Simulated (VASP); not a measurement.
TiRh, 2 atoms in the cell. Symmetry: P4/mmm, No. 123, tetragonal system. Conventional cell: a = 2.988 Å, b = 2.988 Å, c = 3.350 Å, α = 90.00°, β = 90.00°, γ = 90.00°. Around Rh (site symmetry 4/mmm) lie 8 Ti at 2.70 Å and 4 Rh at 2.99 Å. Ti (site symmetry 4/mmm) has 8 Rh at 2.70 Å and 4 Ti at 2.99 Å as nearest neighbours. 

* Program: VASP 6.6.1
* Task: single point
* Functional: PBE
* Potentials or basis: VASP PAW PBE potentials, release 64 (Rh_GW, Ti_sv_GW)
* Cutoff: 550 eV
* k mesh: 9 × 9 × 8
* Occupations: gaussian, width 0.02 eV
* Spin: no spin polarisation
* Further INCAR settings: ALGO = Normal; EDIFF = 1e-07

Potentials or basis: VASP PAW PBE potentials, release 64 (Rh_GW, Ti_sv_GW).

Command:

```bash
$ cat potpaw_PBE.64/Rh_GW/POTCAR potpaw_PBE.64/Ti_sv_GW/POTCAR > POTCAR
$ mpirun -np 1 vasp_std > vasp.out
```

Hardware: 1 thread of Intel(R) Xeon(R) Platinum 8488C (Sapphire Rapids) (shared host).

**Question.** Estimate the wall time of this run.

**Answer.** Wall time 49 s on 1 thread of Intel(R) Xeon(R) Platinum 8488C (Sapphire Rapids), with other jobs on the host, peak memory 0.2 GiB. Counts: scf iterations 16, k points 75.
